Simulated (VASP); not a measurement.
# LuPb2 (I4/mmm) in VASP: a series of runs, part 2 of 3

VASP 6.6.1. Earlier steps stand in the parts before.

## 3. Electric field gradients, PBEsol

This run uses another cell than the first one, of 30.03 Å³/atom.

INCAR

```
  ALGO = Normal
  EDIFF = 1E-8
  ENCUT = 520
  GGA = PS
  ISIF = 2
  ISMEAR = -1
  LASPH = T
  LCHARG = F
  LEFG = T
  LREAL = F
  LWAVE = F
  NBANDS = 34
  NELM = 60
  PREC = Accurate
  SIGMA = 0.05
```

KPOINTS

```
k-points
0
Gamma
  12 12 12
```

POSCAR

```
LuPb2
1.0
   -1.8530500000      1.8530500000      6.5600000000
    1.8530500000     -1.8530500000      6.5600000000
    1.8530500000      1.8530500000     -6.5600000000
Lu Pb
1 2
Direct
    0.0000000000      0.0000000000      0.0000000000
    0.3330000000      0.3330000000      0.0000000000
    0.6670000000      0.6670000000      0.0000000000
```

Potentials or basis: VASP PAW PBE potentials, release 64 (Lu, Pb_d).

Command:

```console
> cat potpaw_PBE.64/Lu/POTCAR potpaw_PBE.64/Pb_d/POTCAR > POTCAR
> mpirun -np 1 vasp_std > vasp.out
```

OUTCAR:

```text
EDIFF = 1E-8
   ENCUT = 520
   GGA = PS
   ISIF = 2
   ISMEAR = -1
   LASPH = T
   LREAL = F
   NELM = 60
   PREC = Accurate

 ion  position               nearest neighbor table
   1  0.000  0.000  0.000-   3 3.42   3 3.42   2 3.42   3 3.42   2 3.42   2 3.42   3 3.42   2 3.42

   2  0.333  0.333  0.000-   3 3.41   3 3.41   3 3.41   3 3.41   1 3.42   1 3.42   1 3.42   1 3.42

   3  0.667  0.667  0.000-   2 3.41   2 3.41   2 3.41   2 3.41   1 3.42   1 3.42   1 3.42   1 3.42

  LATTYP: Found a body centered tetragonal cell.
 ALAT       =     3.7061000000
 C/A-ratio  =     3.5401095491
[... 1112 lines left out ...]

 Electric field gradients (V/A^2)
---------------------------------------------------------------------
 ion       V_xx      V_yy      V_zz      V_xy      V_xz      V_yz
---------------------------------------------------------------------
   1     -41.702   -41.702    83.404     0.002     0.002     0.002
   2      40.028    40.028   -80.056     0.001     0.001     0.001
   3      40.028    40.028   -80.056     0.001     0.001     0.001
---------------------------------------------------------------------

 Electric field gradients after diagonalization (V/A^2)
 (convention: |V_zz| > |V_xx| > |V_yy|)
----------------------------------------------------------------------
 ion       V_xx      V_yy      V_zz     asymmetry (V_yy - V_xx)/ V_zz
----------------------------------------------------------------------
   1     -41.705   -41.700    83.404       0.000
   2      40.029    40.027   -80.056       0.000
   3      40.029    40.027   -80.056       0.000
----------------------------------------------------------------------

           NMR quadrupolar parameters

 Cq : quadrupolar parameter    Cq=e*Q*V_zz/h
 eta: asymmetry parameters     (V_yy - V_xx)/ V_zz
 Q  : nuclear electric quadrupole moment in mb (millibarn)
----------------------------------------------------------------------
 ion       Cq(MHz)       eta       Q (mb)
----------------------------------------------------------------------
   1       0.202       0.000       1.000
   2      -0.194       0.000       1.000
   3      -0.194       0.000       1.000
----------------------------------------------------------------------
```

OSZICAR:

```text
N       E                     dE             d eps       ncg     rms          rms(c)
DAV:   1     0.478453898663E+03    0.47845E+03   -0.23444E+04 14660   0.437E+03
DAV:   2     0.426210478506E+02   -0.43583E+03   -0.42540E+03 11220   0.588E+02
DAV:   3    -0.991769364136E+01   -0.52539E+02   -0.51759E+02 12776   0.187E+02
DAV:   4    -0.132780608118E+02   -0.33604E+01   -0.33243E+01 17896   0.460E+01
DAV:   5    -0.134203264102E+02   -0.14227E+00   -0.14190E+00 17478   0.708E+00    0.428E+00
DAV:   6    -0.132770622272E+02    0.14326E+00   -0.38364E-01 16304   0.727E+00    0.209E+00
DAV:   7    -0.132386287551E+02    0.38433E-01   -0.13575E-01 16074   0.304E+00    0.429E-01
DAV:   8    -0.132362135921E+02    0.24152E-02   -0.14473E-02 16798   0.828E-01    0.144E-01
DAV:   9    -0.132361178381E+02    0.95754E-04   -0.14870E-03 16080   0.374E-01    0.784E-02
DAV:  10    -0.132361661729E+02   -0.48335E-04   -0.23120E-04 17594   0.123E-01    0.162E-02
DAV:  11    -0.132361690462E+02   -0.28733E-05   -0.42160E-05 16984   0.568E-02    0.486E-03
DAV:  12    -0.132361689563E+02    0.89869E-07   -0.41154E-06 15530   0.149E-02    0.155E-03
DAV:  13    -0.132361688145E+02    0.14185E-06   -0.27026E-07 15544   0.516E-03    0.498E-04
DAV:  14    -0.132361688544E+02   -0.39909E-07   -0.34143E-08 13532   0.129E-03    0.266E-04
DAV:  15    -0.132361688246E+02    0.29715E-07   -0.55066E-09  7124   0.626E-04    0.516E-05
DAV:  16    -0.132361688206E+02    0.40636E-08   -0.16852E-09  6652   0.338E-04
   1 F= -.13236169E+02 E0= -.13225497E+02  d E =-.213437E-01
```

stdout:

```text
POSCAR found type information on POSCAR LuPb
 POSCAR found :  2 types and       3 ions
 scaLAPACK will be used
 -----------------------------------------------------------------------------
|                                                                             |
|                                                                             |
|     You enforced a specific xc type in the INCAR file but a different       |
|     I HOPE YOU KNOW WHAT YOU ARE DOING!                                     |
|                                                                             |
 -----------------------------------------------------------------------------

 LDA part: xc-table for (Slater+PW92), standard interpolation
 POSCAR, INCAR and KPOINTS ok, starting setup
 FFT: planning ... GRIDC
 FFT: planning ... GRID_SOFT
 FFT: planning ... GRID
 WAVECAR not read
 entering main loop
ion   1

ion   2

ion   3
```

It took 59 min on 1 thread of Intel Xeon 8259CL, shared host; peak memory 0.71 GiB.

What came out:

| Item | Value |
| --- | --- |
| Free energy | -13.2362 eV |
| Pressure | -3.7 GPa |
| Largest force | 0.348 eV/Å |
| Band gap on the k mesh | zero (an odd number of electrons rules out a gap without spin polarisation) |
| Largest electric field gradient by atom | Lu +83.4; Pb -80.1 V/Å² |

Forces in eV/Å, atoms in the order of the input:
```
Lu   0.000  0.000  0.000
Pb   0.000  0.000  0.348
Pb   0.000  0.000 -0.348
```

Levels at points of the mesh, in eV from the Fermi level:
```csv
k point,band 24,band 25,band 26,band 27,band 28,band 29
"(0.00, 0.00, 0.00)",-4.40,0.07,0.84,0.84,1.73,2.47
"(0.50, 0.00, 0.00)",-3.96,-3.18,-0.70,0.44,1.30,1.60
"(0.50, 0.50, 0.00)",-3.13,-2.85,-1.50,-1.22,-0.54,0.93
"(0.50, 0.50, 0.50)",-1.70,-0.91,0.07,1.41,1.65,1.65
```

Electric field gradients, principal values (V/Å²):
```tsv
atom	least	middle	greatest (by size)
1 Lu	-41.700	-41.705	83.404
2 Pb	40.027	40.029	-80.056
3 Pb	40.027	40.029	-80.056
```

Caveat: the cell stands under tension; without QUAD_EFG the Cq values of the log hold for a quadrupole moment of 1 mb, not for the nuclei; the PAW data sets were made with another functional, which shifts forces and pressure a little; spin-orbit coupling is left out, which moves the levels of the heavy elements.

## 4. Electric field gradients, PBEsol

This run uses another cell than the first one, of 30.03 Å³/atom.

INCAR

```
SYSTEM = LuPb2
ALGO = Normal ; EDIFF = 1E-8
ENCUT = 520 ; GGA = PS
ISIF = 2 ; ISMEAR = -1
LASPH = .True. ; LCHARG = .False.
LEFG = .True. ; LREAL = .False.
LWAVE = .False. ; NBANDS = 34
NELM = 80 ; PREC = Accurate
SIGMA = 0.05
```

KPOINTS

```
k-points
0
Gamma
  12 12 12
  0 0 0
```

POSCAR is that of step 3.

Potentials or basis: VASP PAW PBE potentials, release 64 (Lu, Pb_d).

Command:

```console
> cat potpaw_PBE.64/Lu/POTCAR potpaw_PBE.64/Pb_d/POTCAR > POTCAR
> mpirun -np 1 vasp_std > vasp.out
```

OUTCAR:

```text
SYSTEM = LuPb2
   EDIFF = 1E-8
   ENCUT = 520
   GGA = PS
   ISIF = 2
   ISMEAR = -1
   LASPH = .True.
   LREAL = .False.
   NELM = 80
   PREC = Accurate

 ion  position               nearest neighbor table
   1  0.000  0.000  0.000-   3 3.42   3 3.42   2 3.42   3 3.42   2 3.42   2 3.42   3 3.42   2 3.42

   2  0.333  0.333  0.000-   3 3.41   3 3.41   3 3.41   3 3.41   1 3.42   1 3.42   1 3.42   1 3.42

   3  0.667  0.667  0.000-   2 3.41   2 3.41   2 3.41   2 3.41   1 3.42   1 3.42   1 3.42   1 3.42

  LATTYP: Found a body centered tetragonal cell.
 ALAT       =     3.7061000000
 C/A-ratio  =     3.5401095491

  Lattice vectors:

 A1 = (  -1.8530500000,   1.8530500000,   6.5600000000)
 A2 = (   1.8530500000,  -1.8530500000,   6.5600000000)
 A3 = (   1.8530500000,   1.8530500000,  -6.5600000000)

Analysis of symmetry for initial positions (statically):
=====================================================================
 Subroutine PRICEL returns:
 Original cell was already a primitive cell.

 Routine SETGRP: Setting up the symmetry group for a
 body centered tetragonal supercell.

 Subroutine GETGRP returns: Found 16 space group operations
 (whereof 16 operations were pure point group operations)
 out of a pool of 16 trial point group operations.

The static configuration has the point symmetry D_4h.

Analysis of symmetry for dynamics (positions and initial velocities):
=====================================================================
 Subroutine PRICEL returns:
 Original cell was already a primitive cell.

 Routine SETGRP: Setting up the symmetry group for a
 body centered tetragonal supercell.

 Subroutine GETGRP returns: Found 16 space group operations
 (whereof 16 operations were pure point group operations)
 out of a pool of 16 trial point group operations.

The dynamic configuration has the point symmetry D_4h.

 Subroutine INISYM returns: Found 16 space group operations
 (whereof 16 operations are pure point group operations),
 and found     1 'primitive' translations

----------------------------------------------------------------------------------------

                                     Primitive cell

  volume of cell :      90.1028

  direct lattice vectors                    reciprocal lattice vectors
    -1.853050000  1.853050000  6.560000000     0.000000000  0.269825423  0.076219512
     1.853050000 -1.853050000  6.560000000     0.269825423  0.000000000  0.076219512
     1.853050000  1.853050000 -6.560000000     0.269825423  0.269825423  0.000000000

  length of vectors
     7.064077336  7.064077336  7.064077336     0.280383974  0.280383974  0.381590773

  position of ions in fractional coordinates (direct lattice)
     0.000000000  0.000000000  0.000000000
     0.333000000  0.333000000  0.000000000
     0.667000000  0.667000000  0.000000000

  ion indices of the primitive-cell ions
   primitive index   ion index
                 1           1
                 2           2
                 3           3

[... 81 lines left out ...]
   PSTRESS=    0.0 pullay stress
   NELECT =      53.0000    total number of electrons
   NUPDOWN=      -1.0000    fix difference up-down
   EMIN   =  10.00;   EMAX   =-10.00  energy-range for DOS
   EFERMI =   0.00;   METHOD = LEGACY
   ISMEAR =    -1;   SIGMA  =   0.05  broadening in eV -4-tet -1-fermi 0-gaus
   EFERMI_NEDOS =   21; number of points for ismear=-14 and -15
   IALGO  =     38    algorithm
   IMIX   =      4    mixing-type and parameters
     AMIX     =   0.40;   BMIX     =  1.00
     AMIX_MAG =   1.60;   BMIX_MAG =  1.00
  volume/ion in A,a.u.               =      30.03       202.68
  Fermi-wavevector in a.u.,A,eV,Ry     =   1.371684  2.592107 25.599594  1.881517
  Thomas-Fermi vector in A             =   2.497359
   LORBIT       =      0    0 simple, 1 ext, 2 COOP (PROOUT), +10 PAW based schemes
   GGA     = PS    functional components
   LHFCALC =     F    Hartree Fock is set to
   AEXX    =    0.0000 exact exchange contribution
   IVDW    =     0    specifies the selected vdW correction
   LEPSILON=     F    determine dielectric tensor
   LRPA    =     F    only Hartree local field effects (RPA)
 non-spin polarized calculation
  energy-cutoff  :      520.00
  volume of cell :       90.10
 maximum number of plane-waves:      2448
 NGX is ok and might be reduce to    54
   NGX = 27   NGY = 27   NGZ = 27

 number of electron      53.0000006 magnetization

 Free energy of the ion-electron system (eV)
  ---------------------------------------------------
  ext. energy  EPLUGINS =         0.00000000
  ---------------------------------------------------
  free energy    TOTEN  =       -13.23616882 eV

  energy without entropy =      -13.21482515  energy(sigma->0) =      -13.22549699

 E-fermi :   5.5365     XC(G=0): -10.4692

 val. band max:        5.5357068058   @ k =  -0.1667  -0.1667   0.0833
 cond. band min:       5.5398544589   @ k =   0.1667   0.0833   0.0000
 fundamental gap:      0.0041476531
 Fermi energy:         5.5365301233

 k-point     1 :       0.0000    0.0000    0.0000
  band No.  band energies     occupation
      1     -51.5064      2.00000
      2     -22.2143      2.00000
      3     -22.0361      2.00000
      4     -22.0361      2.00000
      5     -11.3098      2.00000
      6     -11.2273      2.00000
[... 877 lines left out ...]
     33      10.1572      0.00000
     34      10.7049      0.00000

 [... further k-points ...]

------------------------ aborting loop because EDIFF is reached ----------------------------------------

  FORCE on cell =-STRESS in cart. coord.  units (eV):
  Direction    XX          YY          ZZ          XY          YZ          ZX
  --------------------------------------------------------------------------------------
  -------------------------------------------------------------------------------------
  Total       -1.9074164     -1.9074164     -2.4553180      0.0000000     -0.0000000      0.0000000
  in kB      -33.9170434    -33.9170434    -43.6596467      0.0000000     -0.0000000      0.0000000
  external PRESSURE =     -37.1645778 kB  Pullay stress =       0.0000000 kB

 VOLUME and BASIS-vectors are now :
 -----------------------------------------------------------------------------
  energy-cutoff  :      520.00
  volume of cell :       90.10
      direct lattice vectors                 reciprocal lattice vectors
    -1.853050000  1.853050000  6.560000000     0.000000000  0.269825423  0.076219512
     1.853050000 -1.853050000  6.560000000     0.269825423  0.000000000  0.076219512
     1.853050000  1.853050000 -6.560000000     0.269825423  0.269825423  0.000000000

 POSITION                                       TOTAL-FORCE (eV/Angst)
 -----------------------------------------------------------------------------------
      0.00000      0.00000      0.00000        -0.000000     -0.000000     -0.000000
      0.00000      0.00000      4.36896         0.000000      0.000000      0.348054
      0.00000      0.00000      8.75104        -0.000000     -0.000000     -0.348054
 -----------------------------------------------------------------------------------
    total drift:                                0.000000     -0.000000      0.000000

  FREE ENERGIE OF THE ION-ELECTRON SYSTEM (eV)
  ---------------------------------------------------
  free  energy   TOTEN  =       -13.2361688201 eV

  energy  without entropy=      -13.2148251536  energy(sigma->0) =      -13.22549699

 Electric field gradients (V/A^2)
---------------------------------------------------------------------
 ion       V_xx      V_yy      V_zz      V_xy      V_xz      V_yz
---------------------------------------------------------------------
   1     -41.702   -41.702    83.404     0.002     0.002     0.002
   2      40.028    40.028   -80.056     0.001     0.001     0.001
   3      40.028    40.028   -80.056     0.001     0.001     0.001
---------------------------------------------------------------------

 Electric field gradients after diagonalization (V/A^2)
 (convention: |V_zz| > |V_xx| > |V_yy|)
----------------------------------------------------------------------
 ion       V_xx      V_yy      V_zz     asymmetry (V_yy - V_xx)/ V_zz
----------------------------------------------------------------------
   1     -41.705   -41.700    83.404       0.000
   2      40.029    40.027   -80.056       0.000
   3      40.029    40.027   -80.056       0.000
----------------------------------------------------------------------

           NMR quadrupolar parameters

 Cq : quadrupolar parameter    Cq=e*Q*V_zz/h
 eta: asymmetry parameters     (V_yy - V_xx)/ V_zz
 Q  : nuclear electric quadrupole moment in mb (millibarn)
----------------------------------------------------------------------
 ion       Cq(MHz)       eta       Q (mb)
----------------------------------------------------------------------
   1       0.202       0.000       1.000
   2      -0.194       0.000       1.000
   3      -0.194       0.000       1.000
----------------------------------------------------------------------
```

Run time: 38 min. Hardware: 1 thread of Intel Xeon 8481C, shared host; peak memory 0.75 GiB.

What came out:

```
Free energy                             : -13.2362 eV
Pressure                                : -3.7 GPa
Largest force                           : 0.348 eV/Å
Band gap on the k mesh                  : zero (an odd number of electrons rules out a gap without spin polarisation)
Largest electric field gradient by atom : Lu +83.4; Pb -80.1 V/Å²
```

Forces in eV/Å, atoms in the order of the input:
```
Lu   0.000  0.000  0.000
Pb   0.000  0.000  0.348
Pb   0.000  0.000 -0.348
```

Levels at points of the mesh, in eV from the Fermi level:
```
           k point  band 23  band 24  band 25  band 26  band 27  band 28  band 29  band 30
(0.00, 0.00, 0.00)    -5.66    -4.40     0.07     0.84     0.84     1.73     2.47     3.98
(0.50, 0.00, 0.00)    -5.64    -3.96    -3.18    -0.70     0.44     1.30     1.60     3.02
(0.50, 0.50, 0.00)    -5.64    -3.13    -2.85    -1.50    -1.22    -0.54     0.93     1.21
(0.50, 0.50, 0.50)    -5.66    -1.70    -0.91     0.07     1.41     1.65     1.65     1.95
```

Electric field gradients, principal values (V/Å²):
```
atom    least   middle  greatest (by size)
1 Lu  -41.700  -41.705              83.404
2 Pb   40.027   40.029             -80.056
3 Pb   40.027   40.029             -80.056
```

Caveat: the cell stands under tension; without QUAD_EFG the Cq values of the log hold for a quadrupole moment of 1 mb, not for the nuclei; the PAW data sets were made with another functional, which shifts forces and pressure a little; spin-orbit coupling is left out, which moves the levels of the heavy elements.

(Continued in part 3 of 3.)
